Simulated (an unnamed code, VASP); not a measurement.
# GaP: VASP beside the unnamed code, part 2 of 2

Aim: how closely do two programs agree when they are given the same cell, functional and k mesh? The cell is taken from a series of runs on this material, whose earlier steps may have relaxed, scaled, displaced or heated it; both programs get it as it stands.

VASP 6.6.1 and the unnamed code.

So far: The structure; VASP: relaxation of cell and atoms, LDA.

## Step 3: unnamed code: relaxation of cell and atoms, LDA

Level of this step: the unnamed code beside VASP: Kohn-Sham DFT, plane waves, LDA (unnamed code).

The unnamed code runs on its default PAW (the set named soft_2) files.

The same cell, functional (in two slightly different forms) and mesh now go to the unnamed code, which takes its cutoff from its data sets.

The input, input.yaml:

```yaml
crystal:
  lattice:
    - [3.7989954266, 0.0, 0.0]
    - [-1.8994977133, 3.2900265483, 0.0]
    - [0.0, 0.0, 6.265071251]
  atoms:
    - { symbol: Ga, position: [0.6666666667, 0.3333333333, 0.5001076666] }
    - { symbol: Ga, position: [0.3333333333, 0.6666666667, 0.0001076666] }
    - { symbol: P, position: [0.6666666667, 0.3333333333, 0.8738923334] }
    - { symbol: P, position: [0.3333333333, 0.6666666667, 0.3738923334] }
kpoints:
  mp_grid: { grid: [9, 9, 4] }
hamiltonian:
  xc: lda
scf:
  occupations: { method: fixed }
output:
  forces: true
  stress: true
  eigenvalues: true
relax:
  adjacent_minimum: "off"
  f_tol: 0.001
  max_steps: 60
  cell: { stress_tol: 0.01 }
```

The run is started by

```bash
$ dft run input.yaml --threads 8 --pin off --max-ram 16384MiB --backend cpu --events-out ev --progress --plain --runs-dir out
```

Numbers of over 12 decimals in the logs are rounded to 6 here.

The log of the run:

```text
Engine: dft, aarch64-unknown-linux-gnu
Pseudopotentials: kind: paw
Pseudopotential: Ga, paw, valence charge 13, recommended cutoff 420 eV (normal), Ga.paw
Pseudopotential: P, paw, valence charge 5, recommended cutoff 420 eV (normal), P.paw
Functional definition: SPW92
  exchange = slater_x
  correlation = pw_c
Crystal: 4 atoms, lattice volume = 78.306 Å³
Basis set: ecut = 420 eV, 1521 PW (Γ)
Bands: 22, of which v1, the nominal top of the filled ones, is band 18 counted from 1 (17 counted from 0)
Symmetry: 12 space group operations
Space group: P63mc (ITA 186), of the structure as read, at distance tolerance 4.3e-5 Å
k-points: 36 of 324 (time reversal used)
Non-local potential: Ga, projectors of the file, l = 0: 2, l = 1: 2, l = 2: 3, l = 3: 1
Non-local potential: P, projectors of the file, l = 0: 2, l = 1: 2, l = 2: 2
PAW form: soft (Blöchl's): semilocal exchange-correlation on the pseudo side does not see the compensation charge
PAW frozen core: Ga, regenerated for the run's functional, and the local potential with it (the file was generated under x = pbe(κ = 0.804, μ = 0.219515), c = pbe(β = 0.066725))
PAW frozen core: P, regenerated for the run's functional, and the local potential with it (the file was generated under x = pbe(κ = 0.804, μ = 0.219515), c = pbe(β = 0.066725))
PAW one-centre angular grid: Ga, 590 points (default); XC on 64 Gauss nodes
PAW one-centre angular grid: P, 110 points (default); XC on 64 Gauss nodes
Initial density: superposition of atomic densities (neutral atoms: chi_scale 0, normalization atom), corrected by the library's trained network
Initial wavefunctions: pseudopotential atomic-orbital guess
Functional: x = slater, c = lda
SCF iter   1: F=—  HF=-8867.513254 eV  |F-HF|=—  |Δ(HF+E_count)|=         —  Δρ=6.46e-3  dr2=3.12e-2  ethr=1.77e-3  ⟨swp⟩=5.2  Hψ=3394  notcnv=0  defer=69
preconditioner: auto → Resta (q_TF=auto, 2.397 Å⁻¹)  ε∞=4.2  [insulator: Δε(μ)=1.237 eV  Ē_g=14.025 eV  n_scr=22 (ndim 8)  ℏωp=25.2 eV  f_vac=0.019  ε∞_Penn≈4.2]
SCF iter   2: F=—  HF=-8867.502262 eV  |F-HF|=—  |Δ(HF+E_count)|=   1.10e-2  Δρ=3.27e-3  dr2=6.28e-3  ethr=8.66e-5  ⟨swp⟩=2.1  Hψ=1314  notcnv=0  defer=70
SCF iter   3: F=—  HF=-8867.500636 eV  |F-HF|=—  |Δ(HF+E_count)|=   1.63e-3  Δρ=5.94e-4  dr2=2.42e-4  ethr=1.74e-5  ⟨swp⟩=3.9  Hψ=1576  notcnv=0  defer=70
SCF iter   4: F=—  HF=-8867.500571 eV  |F-HF|=—  |Δ(HF+E_count)|=   6.50e-5  Δρ=2.95e-4  dr2=5.05e-5  ethr=6.73e-7  ⟨swp⟩=2.0  Hψ=1515  notcnv=0  defer=68
SCF iter   5: F=—  HF=-8867.500532 eV  |F-HF|=—  |Δ(HF+E_count)|=   3.92e-5  Δρ=7.29e-5  dr2=5.92e-6  ethr=1.40e-7  ⟨swp⟩=2.2  Hψ=1430  notcnv=0  defer=61
SCF iter   6: F=—  HF=-8867.500532 eV  |F-HF|=—  |Δ(HF+E_count)|=   5.14e-7  Δρ=1.56e-5  dr2=2.55e-7  ethr=1.64e-8  ⟨swp⟩=2.1  Hψ=1422  notcnv=0  defer=61
SCF iter   7: F=-8867.500532 eV  HF=-8867.500532 eV  |F-HF|=2.44e-9  |Δ(HF+E_count)|=   8.02e-8  Δρ=2.55e-6  dr2=5.28e-9  ethr=2.78e-10  ⟨swp⟩=9.9  Hψ=4351  notcnv=0
SCF 1 converged in 7 iterations: F = -8867.500532 eV  dr2 = 5.28e-9
  greatest PAW one-centre occupation: 0.994 electrons in one spin orbital (limit 2), on the Ga atom at site 1 (counted from 0), in its partial waves of l = 2
relax step   1: F+E_penalty+E_count = -8867.50053242 eV  Δ(F+E_penalty+E_count) = +0.000e0 eV  max|allowed force component| = 2.358e-4 eV/Å  Δτ_max = 0.0000 Å  P = -0.006 GPa  Ω = 78.306 Å³  (7 SCF iters, dr2 threshold 1.00e-7 eV, accepted)
Initial density: handed on by an earlier stage of this run
Initial wavefunctions: pseudopotential atomic-orbital guess (no wavefunctions were taken with the density)
iter 1 solved again at ethr=6.55e-7 eV; its pass at ethr=3.10e-3 eV (dr2=2.36e-4 eV) is discarded
SCF iter   1: F=—  HF=-8867.500534 eV  |F-HF|=—  |Δ(HF+E_count)|=         —  Δρ=3.37e-6  dr2=6.53e-9  ethr=6.55e-7  ⟨swp⟩=3.1  Hψ=5315  notcnv=0  defer=70
eigensolver tolerance schedule: the retry pair's looser diagonalisation over-reported the residual by 36108.55 of it (diagonalisation noise at an unbounded share of the residual, at the tolerance the schedule requests for it); recorded, not acted on — ethr = c·dr2/N_el stays at c = 1.0e-1
preconditioner: auto → Resta (q_TF=auto, 2.397 Å⁻¹)  ε∞=4.2  [insulator: Δε(μ)=1.286 eV  Ē_g=14.004 eV  n_scr=22 (ndim 8)  ℏωp=25.2 eV  f_vac=0.015  ε∞_Penn≈4.2]
SCF iter   2: F=—  HF=-8867.500532 eV  |F-HF|=—  |Δ(HF+E_count)|=   1.32e-6  Δρ=2.17e-6  dr2=3.52e-9  ethr=1.81e-11  ⟨swp⟩=4.0  Hψ=2172  notcnv=0  defer=63
SCF iter   3: F=—  HF=-8867.500532 eV  |F-HF|=—  |Δ(HF+E_count)|=  9.59e-10  Δρ=1.15e-6  dr2=1.28e-9  ethr=9.77e-12  ⟨swp⟩=2.0  Hψ=1225  notcnv=0  defer=63
SCF iter   4: F=—  HF=-8867.500532 eV  |F-HF|=—  |Δ(HF+E_count)|=  5.46e-10  Δρ=5.89e-7  dr2=2.25e-10  ethr=3.56e-12  ⟨swp⟩=2.0  Hψ=1444  notcnv=0  defer=62
SCF iter   5: F=—  HF=-8867.500532 eV  |F-HF|=—  |Δ(HF+E_count)|=  1.06e-10  Δρ=1.99e-7  dr2=2.09e-11  ethr=1.00e-12  ⟨swp⟩=2.0  Hψ=1428  notcnv=0  defer=62
SCF iter   6: F=—  HF=-8867.500532 eV  |F-HF|=—  |Δ(HF+E_count)|=  1.82e-12  Δρ=1.04e-7  dr2=5.53e-12  ethr=1.00e-12  ⟨swp⟩=1.0  Hψ=792  notcnv=0  defer=62
SCF iter   7: F=-8867.500532 eV  HF=-8867.500532 eV  |F-HF|=1.82e-12  |Δ(HF+E_count)|=  5.46e-12  Δρ=1.23e-8  dr2=7.28e-14  ethr=1.00e-12  ⟨swp⟩=11.5  Hψ=4976  notcnv=0
SCF 2 converged in 7 iterations: F = -8867.500532 eV  dr2 = 7.28e-14
  greatest PAW one-centre occupation: 0.994 electrons in one spin orbital (limit 2), on the Ga atom at site 0 (counted from 0), in its partial waves of l = 2
relax step   2: F+E_penalty+E_count = -8867.50053242 eV  Δ(F+E_penalty+E_count) = -2.430e-9 eV  max|allowed force component| = 2.353e-4 eV/Å  Δτ_max = 0.0000 Å  P = -0.006 GPa  Ω = 78.306 Å³  stress off target by 9.91e-3 GPa  SCF on the basis re-selected at this cell (its energy is not comparable with the rows above)  (7 SCF iters)
basis re-selected at this cell: Δ(F+E_penalty+E_count) = -2.430e-9 eV, ΔP = -0.000 GPa vs the last step (what re-selecting the basis moved, of the pressure what is left beyond the Pulay correction that the steps carried, after the strain that the cell walked since its last selection, with what the two solves' SCF thresholds leave and, on support functions, any second-order correction that the steps lacked; it is no m [...]
SCF converged after 7 iterations
Free energy (F): -8867.500532 eV
Harris-Foulkes:  -8867.500532 eV  (|F-HF|=1.82e-12)
Internal energy: -8867.500532 eV  (E = F + TS)
E sigma→0 (E₀):  -8867.500532 eV
Fermi energy:    7.374785 eV
--- Per-component energies (eV) ---
  E_band       = -116.648702
  E_kinetic    = 375.444271
  E_local      = -4371.949385  (includes V_loc(G=0)·N_el)
  E_nonlocal   = 924.157138
  E_hartree    = 2020.219762
  E_xc         = -261.322360
  E_vxc        = -240.702505  (∫ρ·V_xc dr)
  E_paw        = -4905.657455  (= ΣΔE_a)
  E_vpaw       = -844.037513  (= ΣTr[D̂ρ^β])
  E_aug_tail   = -0.000250  (compensation charges beyond the density's cutoff)
  E_ewald      = -2652.083915
  E_core_change = 3.691663  (= ΣΔE_core)
  E_smearing   = -0.000000  (= −TS)
  E_closure    = -0.000000  (closes the sum)
  Σ components = -8867.500532   (vs F -8867.500532, Δ=0.00e0)
--- Forces (eV/Å), atoms counted from 1 ---
  atom   1  Ga     0.00000000     0.00000000     0.00023526
  atom   2  Ga     0.00000000    -0.00000000     0.00023526
  atom   3  P      0.00000000     0.00000000    -0.00023527
  atom   4  P      0.00000000    -0.00000000    -0.00023527
  max |Σ_I F_I| component: 1.86e-8 eV/Å
--- Stress (GPa, compression-positive) ---
       -0.009909       0.000000       0.000000
        0.000000      -0.009909       0.000000
        0.000000       0.000000       0.001492
  P = ⅓ Tr σ = -0.0061 GPa (-0.061 kbar)
--- Band table (eV; the first three rows and the last of 36) ---
  k-point 0: bands = [... 14 lower, 6.0624, 7.1735, 7.3748, 7.3748, 8.6606, 9.2681, 10.8963, 10.8963]
  k-point 1: bands = [... 14 lower, 6.2159, 6.2159, 7.1282, 7.1282, 8.8655, 10.1044, 11.1175, 11.1175]
  k-point 2: bands = [... 14 lower, 6.6288, 6.6288, 6.6288, 6.6288, 9.4543, 9.4543, 11.6931, 11.6931]
  k-point 35: bands = [... 14 lower, 3.1719, 3.1719, 5.5320, 5.5320, 9.7460, 9.7460, 12.0161, 12.0161]
--- Relaxed structure (1 steps of the walk, 1 accepted, 1 SCFs on fresh bases) ---
  F+E_penalty+E_count = -8867.50053242 eV   max|allowed force component| = 2.353e-4 eV/Å   (the final SCF, on the basis selected at the relaxed cell)
  cell:  # Å, volume = 78.3058 Å³
    - [3.798995, 0.0, 0.0]
    - [-1.899498, 3.290027, 0.0]
    - [0.0, 0.0, 6.265071251]
  atoms:
    - { symbol: Ga, position: [0.666667, 0.333333, 0.500108] }
    - { symbol: Ga, position: [0.333333, 0.666667, 0.000107667] }
    - { symbol: P, position: [0.666667, 0.333333, 0.873892] }
    - { symbol: P, position: [0.333333, 0.666667, 0.373892] }
```

Wall time 4.2 s (8 threads of Arm Neoverse N1, shared host); peak memory 0.41 GiB.

In the SCF lines HF is the Harris–Foulkes energy and dr2 the Hartree energy of the density residual, in eV; the loop may stop once dr2 is under the threshold and the program's other checks hold. Hψ counts applications of the Hamiltonian.

## Step 4: Differences

Known differences besides the potentials themselves: the two LDA forms differ slightly; fixed occupations in the unnamed code, narrow Gaussian smearing in VASP; the cutoff is 420 eV in the unnamed code and 500 eV in VASP; VASP's log shows a relativistic correction to its local exchange, the unnamed code's none; the unnamed code adds a Pulay correction to the stress that steers its cell, VASP none. Total energies have different zeros and are not compared.

Both answers:

```tsv
quantity	unnamed code	VASP	difference
volume (Å³)	78.31	78.40	-0.12 %
edge a after relaxation, in the typed setting (Å)	3.799	3.800	-0.04 %
edge c after relaxation, in the typed setting (Å)	6.265	6.268	-0.04 %
```

## Step 5: Outcome

```yaml
difference_in_volume_relaxation_of_cell_and_atoms_lda: -0.12 %
```

**Reading.** The difference in volume is -0.12 % (relaxation of cell and atoms, LDA), within the 1.2 % picked in this series as the mark of a large difference, as far as the stopping tolerances let one tell. 1 further pair of this series is not shown here. How closely two codes agree says nothing of how well the functional describes the real material.

[Lines on the potential files, build, host, timing and source positions are cut from VASP's logs without a mark.]

[Logs are printed without paths, hosts, clocks, repeated set-up lines and the standing remarks that a program may print on its own settings, such as how far it seeks lower states.]

[Hosts, paths, dates, database ids (printed as entryN), source tags and the programs' standing remarks are cut or masked in the printed files.]

[VASP runs that did not converge can be left out without a line of their own.]
